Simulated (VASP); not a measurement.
# RbCaH3 (P4/mmm) in VASP: a series of runs, part 2 of 2

VASP 6.6.1.

## 4. Single point, r2SCAN

File POSCAR:

```
RbCaH3
1.0
    3.9721703732      0.0000000000      0.0000000000
    0.0000000000      3.9721703732      0.0000000000
    0.0000000000      0.0000000000      5.9582555597
Rb Ca H
1 1 3
Direct
    0.0000000000      0.0000000000      0.0000000000
    0.5000000000      0.5000000000      0.5000000000
    0.0000000000      0.5000000000      0.5000000000
    0.5000000000      0.0000000000      0.5000000000
    0.5000000000      0.5000000000      0.0000000000
```

File INCAR.step1:

```
PREC = Accurate ; ENCUT = 520
ISMEAR = 0 ; SIGMA = 0.05
LREAL = False ; LASPH = True
NELM = 60 ; NBANDS = 19
GGA = PE ; ALGO = Normal
EDIFF = 1E-4 ; LWAVE = True
LCHARG = False
```

File INCAR.step2:

```
PREC = Accurate ; ENCUT = 520
EDIFF = 1E-7 ; ISMEAR = 0
SIGMA = 0.05 ; LREAL = False
LASPH = True ; NELM = 60
ALGO = Normal ; ISIF = 2
LWAVE = False ; LCHARG = True
METAGGA = R2SCAN ; LMIXTAU = True
LELF = True ; LVHAR = True
NBANDS = 19 ; ISTART = 1
```

File KPOINTS:

```
regular mesh
0
Gamma
  6 6 6
```

Potentials or basis: VASP PAW PBE potentials, release 64 (Rb_sv, Ca_sv, H).

Launch:

```console
> cat potpaw_PBE.64/Rb_sv/POTCAR potpaw_PBE.64/Ca_sv/POTCAR potpaw_PBE.64/H/POTCAR > POTCAR
> cp INCAR.step1 INCAR
> mpirun -np 1 vasp_std > vasp.out
> cp INCAR.step2 INCAR
> mpirun -np 1 vasp_std > vasp.out
```

OUTCAR:

```text
PREC = Accurate
   ENCUT = 520
   EDIFF = 1E-7
   ISMEAR = 0
   LREAL = False
   LASPH = True
   NELM = 60
   ISIF = 2
   METAGGA = R2SCAN
   ISTART = 1

 ion  position               nearest neighbor table
   1  0.000  0.000  0.000-   5 2.81   5 2.81   5 2.81   5 2.81   2 4.09   2 4.09   2 4.09   2 4.09
                             2 4.09   2 4.09   2 4.09   2 4.09
   2  0.500  0.500  0.500-   3 1.99   4 1.99   4 1.99   3 1.99   1 4.09   1 4.09   1 4.09   1 4.09
                             1 4.09   1 4.09   1 4.09   1 4.09
   3  0.000  0.500  0.500-   2 1.99   2 1.99
   4  0.500  0.000  0.500-   2 1.99   2 1.99
   5  0.500  0.500  0.000-   1 2.81   1 2.81   1 2.81   1 2.81

  LATTYP: Found a simple tetragonal cell.
 ALAT       =     3.9721703732
 C/A-ratio  =     1.5000000000

  Lattice vectors:

 A1 = (   3.9721703732,   0.0000000000,   0.0000000000)
 A2 = (   0.0000000000,   3.9721703732,   0.0000000000)
 A3 = (   0.0000000000,   0.0000000000,   5.9582555597)

Analysis of symmetry for initial positions (statically):
=====================================================================
 Subroutine PRICEL returns:
 Original cell was already a primitive cell.

 Routine SETGRP: Setting up the symmetry group for a
 simple tetragonal supercell.

 Subroutine GETGRP returns: Found 16 space group operations
 (whereof 16 operations were pure point group operations)
 out of a pool of 16 trial point group operations.

The static configuration has the point symmetry D_4h.

Analysis of symmetry for dynamics (positions and initial velocities):
=====================================================================
 Subroutine PRICEL returns:
 Original cell was already a primitive cell.

 Routine SETGRP: Setting up the symmetry group for a
 simple tetragonal supercell.

 Subroutine GETGRP returns: Found 16 space group operations
 (whereof 16 operations were pure point group operations)
 out of a pool of 16 trial point group operations.
[... 128 lines left out ...]
  volume/ion in A,a.u.               =      18.80       126.88
  Fermi-wavevector in a.u.,A,eV,Ry     =   1.008844  1.906439 13.847556  1.017767
  Thomas-Fermi vector in A             =   2.141736
   LORBIT       =      0    0 simple, 1 ext, 2 COOP (PROOUT), +10 PAW based schemes
   METAGGA = R2SCAN    functional components
   LHFCALC =     F    Hartree Fock is set to
   AEXX    =    0.0000 exact exchange contribution
   IVDW    =     0    specifies the selected vdW correction
   LEPSILON=     F    determine dielectric tensor
   LRPA    =     F    only Hartree local field effects (RPA)
 non-spin polarized calculation
 Gauss-broadening in eV      SIGMA  =   0.05
  energy-cutoff  :      520.00
  volume of cell :       94.01
 maximum number of plane-waves:      2575
 NGX is ok and might be reduce to    30
   NGX = 15   NGY = 15   NGZ = 23

 number of electron      21.9999994 magnetization

 Free energy of the ion-electron system (eV)
  ---------------------------------------------------
  ext. energy  EPLUGINS =         0.00000000
  ---------------------------------------------------
  free energy    TOTEN  =       -32.62473806 eV

  energy without entropy =      -32.62473806  energy(sigma->0) =      -32.62473806

 E-fermi :  -0.7674     XC(G=0):  -8.0138

 val. band max:       -1.0599129495   @ k =   0.5000   0.5000   0.0000
 cond. band min:       2.2776590925   @ k =   0.5000   0.5000   0.0000
 fundamental gap:      3.3375720420
 Fermi energy:        -0.7674075403

 k-point     1 :       0.0000    0.0000    0.0000
  band No.  band energies     occupation
      1     -41.0824      2.00000
      2     -27.7058      2.00000
      3     -21.4287      2.00000
      4     -21.1457      2.00000
      5     -21.1457      2.00000
      6     -11.3824      2.00000
[... 505 lines left out ...]
      6     -11.5576      2.00000
[... 11 lines left out ...]
     18       6.8703      0.00000
     19       7.2059      0.00000

 [... further k-points ...]

------------------------ aborting loop because EDIFF is reached ----------------------------------------

  FORCE on cell =-STRESS in cart. coord.  units (eV):
  Direction    XX          YY          ZZ          XY          YZ          ZX
  --------------------------------------------------------------------------------------
  -------------------------------------------------------------------------------------
  Total        5.4772099      5.4772099     -2.7752135      0.0000000      0.0000000      0.0000000
  in kB       93.3458697     93.3458697    -47.2968397      0.0000000      0.0000000      0.0000000
  external PRESSURE =      46.4649666 kB  Pullay stress =       0.0000000 kB

 VOLUME and BASIS-vectors are now :
 -----------------------------------------------------------------------------
  energy-cutoff  :      520.00
  volume of cell :       94.01
      direct lattice vectors                 reciprocal lattice vectors
     3.972170373  0.000000000  0.000000000     0.251751538  0.000000000  0.000000000
     0.000000000  3.972170373  0.000000000     0.000000000  0.251751538  0.000000000
     0.000000000  0.000000000  5.958255560     0.000000000  0.000000000  0.167834359

 POSITION                                       TOTAL-FORCE (eV/Angst)
 -----------------------------------------------------------------------------------
      0.00000      0.00000      0.00000         0.000000      0.000000      0.000000
      1.98609      1.98609      2.97913         0.000000      0.000000      0.000000
      0.00000      1.98609      2.97913         0.000000      0.000000      0.000000
      1.98609      0.00000      2.97913         0.000000      0.000000      0.000000
      1.98609      1.98609      0.00000         0.000000      0.000000      0.000000
 -----------------------------------------------------------------------------------
    total drift:                                0.000000      0.000000      0.000000

  FREE ENERGIE OF THE ION-ELECTRON SYSTEM (eV)
  ---------------------------------------------------
  free  energy   TOTEN  =       -32.6247380573 eV

  energy  without entropy=      -32.6247380573  energy(sigma->0) =      -32.62473806
```

It took 6.2 min on 1 thread of Oxide Virtual Turin-like, shared host; peak memory 0.23 GiB.

Results:

```yaml
Free_energy: -32.6247 eV
Pressure: 4.6 GPa
Band_gap_on_the_k_mesh: 3.34 eV, direct
```

Stress tensor (GPa, compression positive):
```
 9.33  0.00  0.00
 0.00  9.33  0.00
 0.00  0.00 -4.73
```

Caveat: the PAW data sets were made with another functional, which shifts forces and pressure a little. A k mesh can miss the band edges.

## 5. The runs side by side

| cell | gap on the mesh (eV) | pressure (GPa) |
| --- | --- | --- |
| a = 4.405, b = 4.405, c = 4.845 Å, 5 atoms | 3.71 | -0.2 |
| a = 5.249, b = 5.249, c = 3.412 Å, 5 atoms | 2.72 | 6.2 |
| a = 3.972, b = 3.972, c = 5.958 Å, 5 atoms | 3.34 | 4.6 |

Alike in all rows: task single point; level r2SCAN; potentials or basis VASP PAW PBE potentials, release 64 (Rb_sv, Ca_sv, H); no spin polarisation; k mesh 6 × 6 × 6; cutoff (eV) 520; smearing gaussian 0.05 eV.

Caveats: the PAW data sets were made with another functional, which shifts forces and pressure a little.

Absolute energies hang on the potentials; compare differences alone.
